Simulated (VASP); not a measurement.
Al2Os, 3 atoms in the cell. The structure is tetragonal, space group I4/mmm (No. 139). The conventional cell has a = 3.155 Å, b = 3.155 Å, c = 8.303 Å, α = 90.00°, β = 90.00°, γ = 90.00°. Os (site symmetry 4/mmm) has 10 Al at 2.60 to 2.81 Å as nearest neighbours. Al (site symmetry 4mm) is surrounded by 5 Os at 2.60 to 2.81 Å and 5 Al at 2.67 to 2.68 Å. The cell comes from a database or a generator and needn't be the stable form of this composition.

| Property | Result |
| --- | --- |
| Program | VASP 6.6.1 |
| Task | single point |
| Functional | RPBE |
| Potentials or basis | VASP PAW PBE potentials, release 54 (Os, Al) |
| Cutoff | 520 eV |
| k mesh | 12 × 12 × 12 |
| Occupations | gaussian, width 0.1 eV |
| Spin | no spin polarisation |
| Further INCAR settings | ALGO = Fast; EDIFF = 1.00e-06; NBANDS = 14 |

Potentials or basis: VASP PAW PBE potentials, release 54 (Os, Al).

Command:

```console
$ python run.py
```

Hardware: 1 thread of Intel(R) Xeon(R) 6975P-C (Granite Rapids), on a shared host.

Problem. Estimate the wall time of this run.

Solution. Wall time 59 s on 1 thread of Intel(R) Xeon(R) 6975P-C (Granite Rapids), on a shared host, peak memory 0.27 GiB. Counts: scf iterations 14, k points 163.
